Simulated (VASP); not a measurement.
# NiS (P6_3/mmc) in VASP: a series of runs

The runs below take NiS through single point, with PBEsol.

All numbers are computed with VASP 6.6.1; they aren't measurements. Logs are shortened: lines on timing, memory, paths and dates and some standing lists are left out, and cuts for length are marked.

### Step 1. The cell of the first run

It takes space group P6_3/mmc (No. 194, hexagonal). The conventional cell has a = 3.300 Å, b = 3.300 Å, c = 4.917 Å, α = 90.00°, β = 90.00°, γ = 120.00°. Within 3.0 Å of Ni (site symmetry -3m) lie 6 S at 2.27 Å and 2 Ni at 2.46 Å. S (site symmetry -6m2) has 6 Ni at 2.27 Å within 3.0 Å.

### Step 2. Single point, PBEsol (volume scaled by 0.91, then relaxed in part)

Input file INCAR:

```
PREC = Accurate
ENCUT = 520
EDIFF = 1E-6
ISMEAR = 0
SIGMA = 0.1
LREAL = False
LASPH = True
NELM = 100
ALGO = Normal
ISIF = 2
LWAVE = False
LCHARG = False
GGA = PS
NBANDS = 24
```

Input file KPOINTS:

```
Automatic mesh
0
Gamma
  12 12 8
```

Input file POSCAR:

```
NiS
1.0
    3.3000495520      0.0000000000      0.0000000000
   -1.6500247760      2.8579267457      0.0000000000
    0.0000000000      0.0000000000      4.9165473972
Ni S
2 2
Direct
    0.0000000000      0.0000000000      0.0000000000
    0.0000000000      0.0000000000      0.5000000000
    0.3333333333      0.6666666667      0.2500000000
    0.6666666667      0.3333333333      0.7500000000
```

Potentials or basis: VASP PAW PBE potentials, release 64 (Ni, S).

Launch:

```sh
$ cat potpaw_PBE.64/Ni/POTCAR potpaw_PBE.64/S/POTCAR > POTCAR
$ mpirun -np 1 vasp_std > vasp.out
```

OUTCAR:

```text
PREC = Accurate
   ENCUT = 520
   EDIFF = 1E-6
   ISMEAR = 0
   LREAL = False
   LASPH = True
   NELM = 100
   ISIF = 2
   GGA = PS

 ion  position               nearest neighbor table
   1  0.000  0.000  0.000-   3 2.27   4 2.27   3 2.27   4 2.27   4 2.27   3 2.27   2 2.46   2 2.46

   2  0.000  0.000  0.500-   3 2.27   4 2.27   3 2.27   4 2.27   4 2.27   3 2.27   1 2.46   1 2.46

   3  0.333  0.667  0.250-   1 2.27   2 2.27   1 2.27   2 2.27   1 2.27   2 2.27
   4  0.667  0.333  0.750-   1 2.27   2 2.27   1 2.27   2 2.27   1 2.27   2 2.27

  LATTYP: Found a hexagonal cell.
 ALAT       =     3.3000495520
 C/A-ratio  =     1.4898404766

  Lattice vectors:

 A1 = (   3.3000495520,   0.0000000000,   0.0000000000)
 A2 = (  -1.6500247760,   2.8579267457,   0.0000000000)
 A3 = (   0.0000000000,   0.0000000000,   4.9165473972)

Analysis of symmetry for initial positions (statically):
=====================================================================
 Subroutine PRICEL returns:
 Original cell was already a primitive cell.

 Routine SETGRP: Setting up the symmetry group for a
 hexagonal supercell.

 Subroutine GETGRP returns: Found 24 space group operations
 (whereof 12 operations were pure point group operations)
 out of a pool of 24 trial point group operations.

The static configuration has the point symmetry D_3d.
 The point group associated with its full space group is D_6h.

Analysis of symmetry for dynamics (positions and initial velocities):
=====================================================================
 Subroutine PRICEL returns:
 Original cell was already a primitive cell.

 Routine SETGRP: Setting up the symmetry group for a
 hexagonal supercell.

 Subroutine GETGRP returns: Found 24 space group operations
 (whereof 12 operations were pure point group operations)
 out of a pool of 24 trial point group operations.

The dynamic configuration has the point symmetry D_3d.
 The point group associated with its full space group is D_6h.

 Subroutine INISYM returns: Found 24 space group operations
 (whereof 12 operations are pure point group operations),
 and found     1 'primitive' translations

----------------------------------------------------------------------------------------

                                     Primitive cell

  volume of cell :      46.3694

  direct lattice vectors                    reciprocal lattice vectors
     3.300049552  0.000000000  0.000000000     0.303025753  0.174952000  0.000000000
    -1.650024776  2.857926746  0.000000000     0.000000000  0.349904000  0.000000000
     0.000000000  0.000000000  4.916547397     0.000000000  0.000000000  0.203394764

  length of vectors
     3.300049552  3.300049552  4.916547397     0.349904000  0.349904000  0.203394764

  position of ions in fractional coordinates (direct lattice)
     0.000000000  0.000000000  0.000000000
     0.000000000  0.000000000  0.500000000
     0.333333333  0.666666667  0.250000000
     0.666666667  0.333333333  0.750000000

  ion indices of the primitive-cell ions
   primitive index   ion index
                 1           1
                 2           2
                 3           3
                 4           4

----------------------------------------------------------------------------------------

 KPOINTS: Automatic mesh

Automatic generation of k-mesh.
 Grid dimensions read from file:
 generate k-points for:   12   12    8

 Generating k-lattice:

  Cartesian coordinates                     Fractional coordinates (reciprocal lattice)
     0.025252146  0.014579333  0.000000000     0.083333333  0.000000000  0.000000000
     0.000000000  0.029158667  0.000000000     0.000000000  0.083333333  0.000000000
     0.000000000  0.000000000  0.025424346     0.000000000  0.000000000  0.125000000

  Length of vectors
     0.029158667  0.029158667  0.025424346

  Shift w.r.t. Gamma in fractional coordinates (k-lattice)
     0.000000000  0.000000000  0.000000000

 Subroutine IBZKPT returns following result:
 ===========================================

 Found     95 irreducible k-points:

 Following reciprocal coordinates:
            Coordinates               Weight
  0.000000  0.000000  0.000000      1.000000
  0.083333  0.000000  0.000000      6.000000
  0.166667  0.000000  0.000000      6.000000
  0.250000  0.000000  0.000000      6.000000
  0.333333  0.000000  0.000000      6.000000
  0.416667  0.000000  0.000000      6.000000
[... 16 lines left out ...]
  0.250000  0.000000  0.125000     12.000000
  0.333333  0.000000  0.125000     12.000000
 [... further k-points ...]
   k-points           NKPTS =     95   k-points in BZ     NKDIM =     95   number of bands    NBANDS=     24
   number of dos      NEDOS =    301   number of ions     NIONS =      4
   total plane-waves  NPLWV =  31360
   dimension x,y,z NGX =    28 NGY =   28 NGZ =   40
   dimension x,y,z NGXF=    56 NGYF=   56 NGZF=   80
   ions per type =               2   2
   NGX,Y,Z   is equivalent  to a cutoff of  14.11, 14.11, 13.53 a.u.
   NGXF,Y,Z  is equivalent  to a cutoff of  28.21, 28.21, 27.05 a.u.
 SYSTEM =  unknown system
   PREC   = accura    normal or accurate (medium, high low for compatibility)
   ISTART =      0    job   : 0-new  1-cont  2-samecut
   ICHARG =      2    charge: 1-file 2-atom 10-const
   ISPIN  =      1    spin polarized calculation?
   LNONCOLLINEAR =      F non collinear calculations
   LSORBIT =      F    spin-orbit coupling
   LASPH  =      T    aspherical Exc in radial PAW
   ENCUT  =  520.0 eV  38.22 Ry    6.18 a.u.   6.14  6.14  9.14*2*pi/ulx,y,z
   NELM   =    100;   NELMIN=  2; NELMDL= -5     # of ELM steps
   EDIFF  = 0.1E-05   stopping-criterion for ELM
   LREAL  =      F    real-space projection
   EDIFFG = 0.1E-04   stopping-criterion for IOM
   NSW    =      0    number of steps for IOM
   IBRION =     -1    ionic relax: 0-MD 1-quasi-New 2-CG
   NFREE  =      0    steps in history (QN), initial steepest desc. (CG)
   ISIF   =      2    stress and relaxation
   ISYM   =      2    0-nonsym 1-usesym 2-fastsym
   POTIM  = 0.5000    time-step for ionic-motion
   TEBEG  =    0.0;   TEEND  =   0.0 temperature during run
   PSTRESS=    0.0 pullay stress
   NELECT =      32.0000    total number of electrons
   NUPDOWN=      -1.0000    fix difference up-down
   EMIN   =  10.00;   EMAX   =-10.00  energy-range for DOS
   EFERMI =   0.00;   METHOD = LEGACY
   ISMEAR =     0;   SIGMA  =   0.10  broadening in eV -4-tet -1-fermi 0-gaus
   EFERMI_NEDOS =   21; number of points for ismear=-14 and -15
   IALGO  =     38    algorithm
   IMIX   =      4    mixing-type and parameters
     AMIX     =   0.40;   BMIX     =  1.00
     AMIX_MAG =   1.60;   BMIX_MAG =  1.00
  volume/ion in A,a.u.               =      11.59        78.23
  Fermi-wavevector in a.u.,A,eV,Ry     =   1.446708  2.733882 28.476506  2.092964
  Thomas-Fermi vector in A             =   2.564746
   LORBIT       =      0    0 simple, 1 ext, 2 COOP (PROOUT), +10 PAW based schemes
   GGA     = PS    functional components
   LHFCALC =     F    Hartree Fock is set to
   AEXX    =    0.0000 exact exchange contribution
   IVDW    =     0    specifies the selected vdW correction
   LEPSILON=     F    determine dielectric tensor
   LRPA    =     F    only Hartree local field effects (RPA)
 non-spin polarized calculation
 Gauss-broadening in eV      SIGMA  =   0.10
  energy-cutoff  :      520.00
  volume of cell :       46.37
 maximum number of plane-waves:      1266
 NGX is ok and might be reduce to    28
   NGX = 13   NGY = 13   NGZ = 19

 number of electron      32.0000006 magnetization

 Free energy of the ion-electron system (eV)
  ---------------------------------------------------
  ext. energy  EPLUGINS =         0.00000000
  ---------------------------------------------------
  free energy    TOTEN  =       -22.30311120 eV

  energy without entropy =      -22.29091533  energy(sigma->0) =      -22.29701326

 E-fermi :  10.9568     XC(G=0): -12.7533

 val. band max:       10.9522966625   @ k =   0.4167   0.1667   0.1250
 cond. band min:      10.9696237672   @ k =   0.3333   0.2500   0.0000
 fundamental gap:      0.0173271047
 Fermi energy:        10.9567799687

 k-point     1 :       0.0000    0.0000    0.0000
  band No.  band energies     occupation
      1      -6.2913      2.00000
      2      -3.0447      2.00000
      3       1.9140      2.00000
      4       4.9945      2.00000
      5       4.9945      2.00000
      6       6.7713      2.00000
[... 16 lines left out ...]
     23      21.9426      0.00000
     24      22.1371      0.00000

 k-point     2 :       0.0833    0.0000    0.0000
  band No.  band energies     occupation
      1      -6.1906      2.00000
      2      -3.0232      2.00000
      3       2.0292      2.00000
      4       4.9249      2.00000
      5       5.0110      2.00000
      6       6.6724      2.00000
[... 16 lines left out ...]
     23      20.4999      0.00000
     24      20.8674      0.00000

 k-point     3 :       0.1667    0.0000    0.0000
  band No.  band energies     occupation
      1      -5.8946      2.00000
      2      -2.9693      2.00000
      3       2.3680      2.00000
      4       4.7051      2.00000
      5       5.0548      2.00000
      6       6.0105      2.00000
[... 16 lines left out ...]
     23      18.8411      0.00000
     24      19.5536      0.00000

 k-point     4 :       0.2500    0.0000    0.0000
  band No.  band energies     occupation
      1      -5.4245      2.00000
      2      -2.9175      2.00000
      3       2.9085      2.00000
      4       4.1737      2.00000
      5       5.0993      2.00000
      6       5.1087      2.00000
[... 16 lines left out ...]
     23      18.8824      0.00000
     24      20.3306      0.00000

 k-point     5 :       0.3333    0.0000    0.0000
  band No.  band energies     occupation
      1      -4.8241      2.00000
      2      -2.9297      2.00000
      3       3.1997      2.00000
      4       3.6045      2.00000
      5       4.6965      2.00000
      6       5.1480      2.00000
[... 451 lines left out ...]
 k-point    22 :       0.1667    0.0000    0.1250
  band No.  band energies     occupation
      1      -5.8200      2.00000
      2      -3.1614      2.00000
      3       2.6040      2.00000
      4       4.8034      2.00000
      5       5.1094      2.00000
      6       5.9341      2.00000
[... 16 lines left out ...]
     23      19.1159      0.00000
     24      19.7003      0.00000

 k-point    23 :       0.2500    0.0000    0.1250
  band No.  band energies     occupation
      1      -5.3556      2.00000
      2      -3.0618      2.00000
      3       2.9674      2.00000
      4       4.3429      2.00000
      5       5.0411      2.00000
      6       5.1561      2.00000
[... 16 lines left out ...]
     23      18.9664      0.00000
     24      20.4234      0.00000

 k-point    24 :       0.3333    0.0000    0.1250
  band No.  band energies     occupation
      1      -4.7648      2.00000
      2      -3.0180      2.00000
      3       2.9841      2.00000
      4       3.7681      2.00000
      5       4.8086      2.00000
      6       5.1876      2.00000
[... 16 lines left out ...]
     23      20.2349      0.00000
     24      20.9433      0.00000

 [... further k-points ...]
[... 5 lines left out ...]
  --------------------------------------------------------------------------------------
  -------------------------------------------------------------------------------------
  Total        5.5332706      5.5332706      5.5345009      0.0000000     -0.0000000      0.0000000
  in kB      191.1880345    191.1880344    191.2305432      0.0000000     -0.0000000      0.0000000
  external PRESSURE =     191.2022041 kB  Pullay stress =       0.0000000 kB

 VOLUME and BASIS-vectors are now :
 -----------------------------------------------------------------------------
  energy-cutoff  :      520.00
  volume of cell :       46.37
      direct lattice vectors                 reciprocal lattice vectors
     3.300049552  0.000000000  0.000000000     0.303025753  0.174952000  0.000000000
    -1.650024776  2.857926746  0.000000000     0.000000000  0.349904000  0.000000000
     0.000000000  0.000000000  4.916547397     0.000000000  0.000000000  0.203394764

 POSITION                                       TOTAL-FORCE (eV/Angst)
 -----------------------------------------------------------------------------------
      0.00000      0.00000      0.00000         0.000000      0.000000      0.000000
      0.00000      0.00000      2.45827         0.000000      0.000000      0.000000
     -0.00000      1.90528      1.22914         0.000000     -0.000000      0.000000
      1.65002      0.95264      3.68741        -0.000000      0.000000     -0.000000
 -----------------------------------------------------------------------------------
    total drift:                               -0.000000      0.000000     -0.000000

  FREE ENERGIE OF THE ION-ELECTRON SYSTEM (eV)
  ---------------------------------------------------
  free  energy   TOTEN  =       -22.3031111963 eV

  energy  without entropy=      -22.2909153295  energy(sigma->0) =      -22.29701326
```

Wall time 1.7 min (1 thread of Intel Xeon Platinum 8488C (Sapphire Rapids), shared host); peak memory 0.23 GiB.

Results:

```
Free energy            : -22.3031 eV
Pressure               : 19.1 GPa
Band gap on the k mesh : zero (band 16 reaches 11.65 eV, above the bottom of band 17 at 10.66 eV)
```

Caveat: the PAW data sets were made with another functional, which shifts forces and pressure a little; the run has no spin polarisation. Spin polarisation is off, so any magnetic state and its effect on volume and gap are missing.

### Step 3. Single point, PBEsol (volume scaled by 0.94, then relaxed in part)

Input file INCAR:

```
  PREC = Accurate
  ENCUT = 520
  EDIFF = 1E-6
  ISMEAR = 0
  SIGMA = 0.1
  LREAL = F
  LASPH = T
  NELM = 60
  ALGO = Normal
  ISIF = 2
  LWAVE = F
  LCHARG = F
  GGA = PS
  NBANDS = 24
```

KPOINTS is that of step 2.

Input file POSCAR:

```
NiS
1.0
    3.3359224662      0.0000000000      0.0000000000
   -1.6679612331      2.8889936008      0.0000000000
    0.0000000000      0.0000000000      4.9699923169
Ni S
2 2
Direct
    0.0000000000      0.0000000000      0.0000000000
    0.0000000000      0.0000000000      0.5000000000
    0.3333333333      0.6666666667      0.2500000000
    0.6666666667      0.3333333333      0.7500000000
```

Potentials or basis: VASP PAW PBE potentials, release 64 (Ni, S).

Launch:

```sh
$ cat potpaw_PBE.64/Ni/POTCAR potpaw_PBE.64/S/POTCAR > POTCAR
$ mpirun -np 1 vasp_std > vasp.out
```

OUTCAR:

```text
PREC = Accurate
   ENCUT = 520
   EDIFF = 1E-6
   ISMEAR = 0
   LREAL = F
   LASPH = T
   NELM = 60
   ISIF = 2
   GGA = PS

 ion  position               nearest neighbor table
   1  0.000  0.000  0.000-   3 2.29   4 2.29   4 2.29   3 2.29   4 2.29   3 2.29   2 2.48   2 2.48

   2  0.000  0.000  0.500-   3 2.29   4 2.29   4 2.29   3 2.29   4 2.29   3 2.29   1 2.48   1 2.48

   3  0.333  0.667  0.250-   1 2.29   2 2.29   1 2.29   2 2.29   1 2.29   2 2.29
[... 846 lines left out ...]
     24      20.2092      0.00000

 [... further k-points ...]
[... 5 lines left out ...]
  --------------------------------------------------------------------------------------
  -------------------------------------------------------------------------------------
  Total        3.5161178      3.5161178      3.5242541      0.0000000      0.0000000      0.0000000
  in kB      117.6131161    117.6131161    117.8852714      0.0000000      0.0000000      0.0000000
  external PRESSURE =     117.7038345 kB  Pullay stress =       0.0000000 kB

 VOLUME and BASIS-vectors are now :
 -----------------------------------------------------------------------------
  energy-cutoff  :      520.00
  volume of cell :       47.90
      direct lattice vectors                 reciprocal lattice vectors
     3.335922466  0.000000000  0.000000000     0.299767159  0.173070650  0.000000000
    -1.667961233  2.888993601  0.000000000     0.000000000  0.346141300  0.000000000
     0.000000000  0.000000000  4.969992317     0.000000000  0.000000000  0.201207555

 POSITION                                       TOTAL-FORCE (eV/Angst)
 -----------------------------------------------------------------------------------
      0.00000      0.00000      0.00000        -0.000000      0.000000     -0.000000
      0.00000      0.00000      2.48500         0.000000      0.000000     -0.000000
     -0.00000      1.92600      1.24250        -0.000000      0.000000      0.000000
      1.66796      0.96300      3.72749         0.000000     -0.000000      0.000000
 -----------------------------------------------------------------------------------
    total drift:                               -0.000000      0.000000     -0.000000

  FREE ENERGIE OF THE ION-ELECTRON SYSTEM (eV)
  ---------------------------------------------------
  free  energy   TOTEN  =       -22.4490376457 eV

  energy  without entropy=      -22.4364710905  energy(sigma->0) =      -22.44275437
```

OSZICAR:

```text
N       E                     dE             d eps       ncg     rms          rms(c)
DAV:   1     0.212602076999E+03    0.21260E+03   -0.14262E+04  4616   0.159E+03
DAV:   2    -0.647644794050E+01   -0.21908E+03   -0.20438E+03  4752   0.325E+02
DAV:   3    -0.241911623595E+02   -0.17715E+02   -0.16925E+02  5736   0.103E+02
DAV:   4    -0.247282291108E+02   -0.53707E+00   -0.53550E+00  5288   0.178E+01
DAV:   5    -0.247475252591E+02   -0.19296E-01   -0.19292E-01  6224   0.344E+00    0.240E+01
DAV:   6    -0.261814480261E+02   -0.14339E+01   -0.25974E+01  5376   0.100E+02    0.227E+01
DAV:   7    -0.224373038328E+02    0.37441E+01   -0.10204E+01  5256   0.774E+01    0.855E+00
DAV:   8    -0.224768015638E+02   -0.39498E-01   -0.94654E-01  5112   0.537E+00    0.188E+00
DAV:   9    -0.224494961799E+02    0.27305E-01   -0.39305E-02  6512   0.398E+00    0.528E-01
DAV:  10    -0.224490272465E+02    0.46893E-03   -0.14900E-02  6264   0.789E-01    0.229E-01
DAV:  11    -0.224490777812E+02   -0.50535E-04   -0.46120E-04  7008   0.215E-01    0.170E-01
DAV:  12    -0.224490562218E+02    0.21559E-04   -0.55225E-05  5504   0.714E-02    0.933E-02
DAV:  13    -0.224490380333E+02    0.18188E-04   -0.18860E-05  7056   0.620E-02    0.431E-02
DAV:  14    -0.224490376457E+02    0.38764E-06   -0.59628E-06  5312   0.149E-02
   1 F= -.22449038E+02 E0= -.22442754E+02  d E =-.125666E-01
```

Wall time 2 min (1 thread of Intel Xeon Platinum 8488C (Sapphire Rapids), shared host); peak memory 0.22 GiB.

Results:

```
Free energy            : -22.4490 eV
Pressure               : 11.8 GPa
Band gap on the k mesh : zero (band 16 reaches 11.07 eV, above the bottom of band 17 at 10.10 eV)
```

Levels at points of the mesh, in eV from the Fermi level:
| k point | band 14 | band 15 | band 16 | band 17 | band 18 | band 19 |
| --- | --- | --- | --- | --- | --- | --- |
| (0.00, 0.00, 0.00) | -1.71 | -0.63 | -0.32 | 1.75 | 1.75 | 3.19 |
| (0.50, 0.00, 0.00) | -1.69 | -1.55 | -0.79 | 0.76 | 1.91 | 4.57 |
| (0.00, 0.00, 0.50) | -1.77 | 0.67 | 0.67 | 0.67 | 0.67 | 5.49 |
| (0.50, 0.00, 0.50) | -1.90 | -0.51 | -0.51 | 0.55 | 0.55 | 3.79 |

Caveat: the PAW data sets were made with another functional, which shifts forces and pressure a little; the run has no spin polarisation. Spin polarisation is off, so any magnetic state and its effect on volume and gap are missing.

[end of part 1 of 2]
